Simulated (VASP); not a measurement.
# NaTl (Fd-3m) in VASP: a series of runs

NaTl is run at these levels: PBEsol; tasks: electric field gradients.

Everything below comes from runs of VASP 6.6.1. Logs are shortened: lines on timing, memory, paths and dates and some standing lists are left out, and cuts for length are marked.

## 1. The cell of the first run

It takes space group Fd-3m (No. 227, cubic). Conventional cell: a = 7.471 Å, b = 7.471 Å, c = 7.471 Å, α = 90.00°, β = 90.00°, γ = 90.00°. Within 4.3 Å of Na (site symmetry -43m) lie 4 Na at 3.23 Å and 10 Tl at 3.23 to 3.74 Å. Tl (site symmetry -43m) has 10 Na at 3.23 to 3.74 Å and 4 Tl at 3.23 Å within 4.3 Å.

## 2. Electric field gradients, PBEsol

The input, INCAR:

```
SYSTEM = NaTl
PREC = Accurate
ENCUT = 520
EDIFF = 1E-8
ISMEAR = -1
SIGMA = 0.05
LREAL = .False.
LASPH = .True.
NELM = 60
ALGO = Normal
ISIF = 2
LWAVE = .False.
LCHARG = .False.
GGA = PS
LEFG = .True.
NBANDS = 28
```

The input, KPOINTS:

```
Automatic mesh
0
Gamma
  10 10 10
  0 0 0
```

The input, POSCAR:

```
NaTl
1.0
    0.0000000000      3.7353000000      3.7353000000
    3.7353000000      0.0000000000      3.7353000000
    3.7353000000      3.7353000000      0.0000000000
Na Tl
2 2
Direct
    0.5000000000      0.5000000000      0.5000000000
    0.7500000000      0.7500000000      0.7500000000
    0.0000000000      0.0000000000      0.0000000000
    0.2500000000      0.2500000000      0.2500000000
```

Potentials or basis: VASP PAW PBE potentials, release 64 (Na_pv, Tl_d).

Run with:

```console
cat potpaw_PBE.64/Na_pv/POTCAR potpaw_PBE.64/Tl_d/POTCAR > POTCAR
mpirun -np 1 vasp_std > vasp.out
```

OUTCAR:

```text
SYSTEM = NaTl
   PREC = Accurate
   ENCUT = 520
   EDIFF = 1E-8
   ISMEAR = -1
   LREAL = .False.
   LASPH = .True.
   NELM = 60
   ISIF = 2
   GGA = PS

 ion  position               nearest neighbor table
   1  0.500  0.500  0.500-   4 3.23   4 3.23   4 3.23   4 3.23
   2  0.750  0.750  0.750-   3 3.23   3 3.23   3 3.23   3 3.23
   3  0.000  0.000  0.000-   2 3.23   2 3.23   4 3.23   4 3.23   4 3.23   4 3.23   2 3.23   2 3.23

   4  0.250  0.250  0.250-   3 3.23   3 3.23   1 3.23   1 3.23   3 3.23   1 3.23   3 3.23   1 3.23

  LATTYP: Found a face centered cubic cell.
 ALAT       =     7.4706000000

  Lattice vectors:

 A1 = (   0.0000000000,   3.7353000000,   3.7353000000)
 A2 = (   3.7353000000,   0.0000000000,   3.7353000000)
 A3 = (   3.7353000000,   3.7353000000,   0.0000000000)

Analysis of symmetry for initial positions (statically):
=====================================================================
 Subroutine PRICEL returns:
 Original cell was already a primitive cell.

 Routine SETGRP: Setting up the symmetry group for a
 face centered cubic supercell.

 Subroutine GETGRP returns: Found 48 space group operations
 (whereof 24 operations were pure point group operations)
 out of a pool of 48 trial point group operations.

The static configuration has the point symmetry T_d .
 The point group associated with its full space group is O_h .

Analysis of symmetry for dynamics (positions and initial velocities):
=====================================================================
 Subroutine PRICEL returns:
 Original cell was already a primitive cell.

 Routine SETGRP: Setting up the symmetry group for a
 face centered cubic supercell.

 Subroutine GETGRP returns: Found 48 space group operations
 (whereof 24 operations were pure point group operations)
 out of a pool of 48 trial point group operations.

The dynamic configuration has the point symmetry T_d .
 The point group associated with its full space group is O_h .

 Subroutine INISYM returns: Found 48 space group operations
 (whereof 24 operations are pure point group operations),
 and found     1 'primitive' translations

----------------------------------------------------------------------------------------

                                     Primitive cell

  volume of cell :     104.2333

  direct lattice vectors                    reciprocal lattice vectors
     0.000000000  3.735300000  3.735300000    -0.133858057  0.133858057  0.133858057
     3.735300000  0.000000000  3.735300000     0.133858057 -0.133858057  0.133858057
     3.735300000  3.735300000  0.000000000     0.133858057  0.133858057 -0.133858057

  length of vectors
     5.282511920  5.282511920  5.282511920     0.231848956  0.231848956  0.231848956

  position of ions in fractional coordinates (direct lattice)
     0.500000000  0.500000000  0.500000000
     0.750000000  0.750000000  0.750000000
     0.000000000  0.000000000  0.000000000
     0.250000000  0.250000000  0.250000000

  ion indices of the primitive-cell ions
   primitive index   ion index
                 1           1
                 2           2
                 3           3
                 4           4

----------------------------------------------------------------------------------------

 KPOINTS: Automatic mesh

Automatic generation of k-mesh.
 Grid dimensions read from file:
 generate k-points for:   10   10   10

 Generating k-lattice:

  Cartesian coordinates                     Fractional coordinates (reciprocal lattice)
    -0.013385806  0.013385806  0.013385806     0.100000000  0.000000000  0.000000000
     0.013385806 -0.013385806  0.013385806     0.000000000  0.100000000  0.000000000
     0.013385806  0.013385806 -0.013385806     0.000000000  0.000000000  0.100000000

  Length of vectors
     0.023184896  0.023184896  0.023184896

  Shift w.r.t. Gamma in fractional coordinates (k-lattice)
     0.000000000  0.000000000  0.000000000
[... 38 lines left out ...]
   ions per type =               2   2
   NGX,Y,Z   is equivalent  to a cutoff of  12.59, 12.59, 12.59 a.u.
   NGXF,Y,Z  is equivalent  to a cutoff of  25.18, 25.18, 25.18 a.u.
 SYSTEM =  NaTl
   PREC   = accura    normal or accurate (medium, high low for compatibility)
   ISTART =      0    job   : 0-new  1-cont  2-samecut
   ICHARG =      2    charge: 1-file 2-atom 10-const
   ISPIN  =      1    spin polarized calculation?
   LNONCOLLINEAR =      F non collinear calculations
   LSORBIT =      F    spin-orbit coupling
   LASPH  =      T    aspherical Exc in radial PAW
   ENCUT  =  520.0 eV  38.22 Ry    6.18 a.u.   9.82  9.82  9.82*2*pi/ulx,y,z
   NELM   =     60;   NELMIN=  2; NELMDL= -5     # of ELM steps
   EDIFF  = 0.1E-07   stopping-criterion for ELM
   LREAL  =      F    real-space projection
   EDIFFG = 0.1E-06   stopping-criterion for IOM
   NSW    =      0    number of steps for IOM
   IBRION =     -1    ionic relax: 0-MD 1-quasi-New 2-CG
   NFREE  =      0    steps in history (QN), initial steepest desc. (CG)
   ISIF   =      2    stress and relaxation
   ISYM   =      2    0-nonsym 1-usesym 2-fastsym
   POTIM  = 0.5000    time-step for ionic-motion
   TEBEG  =    0.0;   TEEND  =   0.0 temperature during run
   PSTRESS=    0.0 pullay stress
   NELECT =      40.0000    total number of electrons
   NUPDOWN=      -1.0000    fix difference up-down
   EMIN   =  10.00;   EMAX   =-10.00  energy-range for DOS
   EFERMI =   0.00;   METHOD = LEGACY
   ISMEAR =    -1;   SIGMA  =   0.05  broadening in eV -4-tet -1-fermi 0-gaus
   EFERMI_NEDOS =   21; number of points for ismear=-14 and -15
   IALGO  =     38    algorithm
   IMIX   =      4    mixing-type and parameters
     AMIX     =   0.40;   BMIX     =  1.00
     AMIX_MAG =   1.60;   BMIX_MAG =  1.00
  volume/ion in A,a.u.               =      26.06       175.85
  Fermi-wavevector in a.u.,A,eV,Ry     =   1.189669  2.248148 19.256481  1.415311
  Thomas-Fermi vector in A             =   2.325771
   LORBIT       =      0    0 simple, 1 ext, 2 COOP (PROOUT), +10 PAW based schemes
   GGA     = PS    functional components
   LHFCALC =     F    Hartree Fock is set to
   AEXX    =    0.0000 exact exchange contribution
   IVDW    =     0    specifies the selected vdW correction
   LEPSILON=     F    determine dielectric tensor
   LRPA    =     F    only Hartree local field effects (RPA)
 non-spin polarized calculation
  energy-cutoff  :      520.00
  volume of cell :      104.23
 maximum number of plane-waves:      2826
   NGX = 19   NGY = 19   NGZ = 19

 number of electron      40.0000014 magnetization

 Free energy of the ion-electron system (eV)
  ---------------------------------------------------
  ext. energy  EPLUGINS =         0.00000000
  ---------------------------------------------------
  free energy    TOTEN  =        -8.59106065 eV

  energy without entropy =       -8.58155712  energy(sigma->0) =       -8.58630889

 E-fermi :   4.5000     XC(G=0):  -9.1813

 val. band max:        4.4791751663   @ k =  -0.4000   0.4000   0.0000
 cond. band min:       4.5629852396   @ k =  -0.4000   0.1000   0.0000
 fundamental gap:      0.0838100733
 Fermi energy:         4.4999906103

 k-point     1 :       0.0000    0.0000    0.0000
  band No.  band energies     occupation
      1     -20.3569      2.00000
      2     -20.3569      2.00000
      3     -20.3569      2.00000
      4     -20.3172      2.00000
      5     -20.3172      2.00000
      6     -20.3172      2.00000
[... 733 lines left out ...]
     27      11.1801      0.00000
     28      11.8245      0.00000

 [... further k-points ...]

------------------------ aborting loop because EDIFF is reached ----------------------------------------

  FORCE on cell =-STRESS in cart. coord.  units (eV):
  Direction    XX          YY          ZZ          XY          YZ          ZX
  --------------------------------------------------------------------------------------
  -------------------------------------------------------------------------------------
  Total        0.0501364      0.0501364      0.0501364     -0.0000000      0.0000000     -0.0000000
  in kB        0.7706504      0.7706504      0.7706504     -0.0000000      0.0000000     -0.0000000
  external PRESSURE =       0.7706504 kB  Pullay stress =       0.0000000 kB

 VOLUME and BASIS-vectors are now :
 -----------------------------------------------------------------------------
  energy-cutoff  :      520.00
  volume of cell :      104.23
      direct lattice vectors                 reciprocal lattice vectors
     0.000000000  3.735300000  3.735300000    -0.133858057  0.133858057  0.133858057
     3.735300000  0.000000000  3.735300000     0.133858057 -0.133858057  0.133858057
     3.735300000  3.735300000  0.000000000     0.133858057  0.133858057 -0.133858057

 POSITION                                       TOTAL-FORCE (eV/Angst)
 -----------------------------------------------------------------------------------
      3.73530      3.73530      3.73530         0.000000      0.000000      0.000000
      5.60295      5.60295      5.60295        -0.000000     -0.000000     -0.000000
      0.00000      0.00000      0.00000         0.000000     -0.000000     -0.000000
      1.86765      1.86765      1.86765         0.000000      0.000000      0.000000
 -----------------------------------------------------------------------------------
    total drift:                               -0.000000      0.000000      0.000000

  FREE ENERGIE OF THE ION-ELECTRON SYSTEM (eV)
  ---------------------------------------------------
  free  energy   TOTEN  =        -8.5910606538 eV

  energy  without entropy=       -8.5815571244  energy(sigma->0) =       -8.58630889

 Electric field gradients (V/A^2)
---------------------------------------------------------------------
 ion       V_xx      V_yy      V_zz      V_xy      V_xz      V_yz
---------------------------------------------------------------------
   1      -0.000    -0.000    -0.000    -0.001    -0.001    -0.001
   2      -0.000    -0.000    -0.000    -0.001    -0.001    -0.001
   3      -0.000    -0.000     0.000    -0.001    -0.001    -0.001
   4      -0.000    -0.000     0.000    -0.001    -0.001    -0.001
---------------------------------------------------------------------

 Electric field gradients after diagonalization (V/A^2)
 (convention: |V_zz| > |V_xx| > |V_yy|)
----------------------------------------------------------------------
 ion       V_xx      V_yy      V_zz     asymmetry (V_yy - V_xx)/ V_zz
----------------------------------------------------------------------
   1       0.001     0.001    -0.003       0.000
   2       0.001     0.001    -0.003       0.000
   3       0.001     0.001    -0.002       0.000
   4       0.001     0.001    -0.002       0.000
----------------------------------------------------------------------

           NMR quadrupolar parameters

 Cq : quadrupolar parameter    Cq=e*Q*V_zz/h
 eta: asymmetry parameters     (V_yy - V_xx)/ V_zz
 Q  : nuclear electric quadrupole moment in mb (millibarn)
----------------------------------------------------------------------
 ion       Cq(MHz)       eta       Q (mb)
----------------------------------------------------------------------
   1      -0.000       0.000       1.000
   2      -0.000       0.000       1.000
   3      -0.000       0.000       1.000
   4      -0.000       0.000       1.000
----------------------------------------------------------------------
```

It took 72 s on 1 thread of Intel Xeon Platinum 8559C (Emerald Rapids), shared host; peak memory 0.29 GiB.

Results:

```yaml
Free_energy: -8.5911 eV
Pressure: 0.1 GPa
Band_gap_on_the_k_mesh: zero (bands 20 and 21 overlap by 1.19 eV)
Largest_electric_field_gradient_by_atom: under 0.05 V/Å² on every atom
```

Caveat: the PAW data sets were made with another functional, which shifts forces and pressure a little; spin-orbit coupling is left out, which moves the levels of the heavy elements.

## 3. Electric field gradients, PBEsol

The input, INCAR:

```
PREC = Accurate
ENCUT = 520
EDIFF = 1E-8
ISMEAR = -1
SIGMA = 0.05
LREAL = F
LASPH = T
NELM = 80
ALGO = Normal
ISIF = 2
LWAVE = F
LCHARG = F
GGA = PS
LEFG = T
NBANDS = 28
```

The input, KPOINTS:

```
Automatic mesh
0
Gamma
  10 10 10
```

POSCAR is that of step 2.

Potentials or basis: VASP PAW PBE potentials, release 64 (Na_pv, Tl_d).

Run with:

```console
cat potpaw_PBE.64/Na_pv/POTCAR potpaw_PBE.64/Tl_d/POTCAR > POTCAR
mpirun -np 1 vasp_std > vasp.out
```

OUTCAR:

```text
PREC = Accurate
   ENCUT = 520
   EDIFF = 1E-8
   ISMEAR = -1
   LREAL = F
   LASPH = T
   NELM = 80
   ISIF = 2
   GGA = PS

 ion  position               nearest neighbor table
   1  0.500  0.500  0.500-   4 3.23   4 3.23   4 3.23   4 3.23
   2  0.750  0.750  0.750-   3 3.23   3 3.23   3 3.23   3 3.23
   3  0.000  0.000  0.000-   2 3.23   2 3.23   4 3.23   4 3.23   4 3.23   4 3.23   2 3.23   2 3.23

   4  0.250  0.250  0.250-   3 3.23   3 3.23   1 3.23   1 3.23   3 3.23   1 3.23   3 3.23   1 3.23

  LATTYP: Found a face centered cubic cell.
 ALAT       =     7.4706000000

  Lattice vectors:

 A1 = (   0.0000000000,   3.7353000000,   3.7353000000)
 A2 = (   3.7353000000,   0.0000000000,   3.7353000000)
 A3 = (   3.7353000000,   3.7353000000,   0.0000000000)

Analysis of symmetry for initial positions (statically):
=====================================================================
[... 950 lines left out ...]
 -----------------------------------------------------------------------------------
      3.73530      3.73530      3.73530         0.000000      0.000000      0.000000
      5.60295      5.60295      5.60295        -0.000000     -0.000000     -0.000000
      0.00000      0.00000      0.00000         0.000000     -0.000000     -0.000000
      1.86765      1.86765      1.86765         0.000000      0.000000      0.000000
 -----------------------------------------------------------------------------------
    total drift:                               -0.000000      0.000000      0.000000

  FREE ENERGIE OF THE ION-ELECTRON SYSTEM (eV)
  ---------------------------------------------------
  free  energy   TOTEN  =        -8.5910606538 eV

  energy  without entropy=       -8.5815571244  energy(sigma->0) =       -8.58630889

 Electric field gradients (V/A^2)
---------------------------------------------------------------------
 ion       V_xx      V_yy      V_zz      V_xy      V_xz      V_yz
---------------------------------------------------------------------
   1      -0.000    -0.000    -0.000    -0.001    -0.001    -0.001
   2      -0.000    -0.000    -0.000    -0.001    -0.001    -0.001
   3      -0.000    -0.000     0.000    -0.001    -0.001    -0.001
   4      -0.000    -0.000     0.000    -0.001    -0.001    -0.001
---------------------------------------------------------------------

 Electric field gradients after diagonalization (V/A^2)
 (convention: |V_zz| > |V_xx| > |V_yy|)
----------------------------------------------------------------------
 ion       V_xx      V_yy      V_zz     asymmetry (V_yy - V_xx)/ V_zz
----------------------------------------------------------------------
   1       0.001     0.001    -0.003       0.000
   2       0.001     0.001    -0.003       0.000
   3       0.001     0.001    -0.002       0.000
   4       0.001     0.001    -0.002       0.000
----------------------------------------------------------------------

           NMR quadrupolar parameters

 Cq : quadrupolar parameter    Cq=e*Q*V_zz/h
 eta: asymmetry parameters     (V_yy - V_xx)/ V_zz
 Q  : nuclear electric quadrupole moment in mb (millibarn)
----------------------------------------------------------------------
 ion       Cq(MHz)       eta       Q (mb)
----------------------------------------------------------------------
   1      -0.000       0.000       1.000
   2      -0.000       0.000       1.000
   3      -0.000       0.000       1.000
   4      -0.000       0.000       1.000
----------------------------------------------------------------------
```

OSZICAR:

```text
N       E                     dE             d eps       ncg     rms          rms(c)
DAV:   1     0.322052035005E+03    0.32205E+03   -0.20899E+04  2632   0.151E+03
DAV:   2     0.887641228087E+01   -0.31318E+03   -0.30536E+03  2664   0.401E+02
DAV:   3    -0.842665832833E+01   -0.17303E+02   -0.17155E+02  2972   0.979E+01
DAV:   4    -0.875689896796E+01   -0.33024E+00   -0.32996E+00  2952   0.135E+01
DAV:   5    -0.876700611028E+01   -0.10107E-01   -0.10107E-01  3228   0.231E+00    0.264E+00
DAV:   6    -0.863578637960E+01    0.13122E+00   -0.18177E-01  2964   0.330E+00    0.173E+00
DAV:   7    -0.859458025881E+01    0.41206E-01   -0.75055E-02  3192   0.207E+00    0.847E-01
DAV:   8    -0.859106685036E+01    0.35134E-02   -0.10710E-02  2920   0.565E-01    0.633E-02
DAV:   9    -0.859105557769E+01    0.11273E-04   -0.51167E-04  2812   0.131E-01    0.351E-02
DAV:  10    -0.859106054140E+01   -0.49637E-05   -0.24419E-05  3252   0.339E-02    0.702E-03
DAV:  11    -0.859106049857E+01    0.42839E-07   -0.26094E-06  3264   0.164E-02    0.331E-03
DAV:  12    -0.859106057306E+01   -0.74499E-07   -0.24264E-07  2832   0.343E-03    0.883E-04
DAV:  13    -0.859106064920E+01   -0.76132E-07   -0.18790E-08  2124   0.888E-04    0.182E-04
DAV:  14    -0.859106065385E+01   -0.46502E-08   -0.20861E-09  1416   0.402E-04
   1 F= -.85910607E+01 E0= -.85863089E+01  d E =-.950353E-02
```

It took 66 s on 1 thread of Intel Xeon Platinum 8559C (Emerald Rapids), shared host; peak memory 0.29 GiB.

What came out:

```
Free energy                             : -8.5911 eV
Pressure                                : 0.1 GPa
Band gap on the k mesh                  : zero (bands 20 and 21 overlap by 1.19 eV)
Largest electric field gradient by atom : under 0.05 V/Å² on every atom
```

Caveat: the PAW data sets were made with another functional, which shifts forces and pressure a little; spin-orbit coupling is left out, which moves the levels of the heavy elements.

[end of part 1 of 2]

The gap in the log of VASP goes by the Fermi energy; the results here count the filled bands.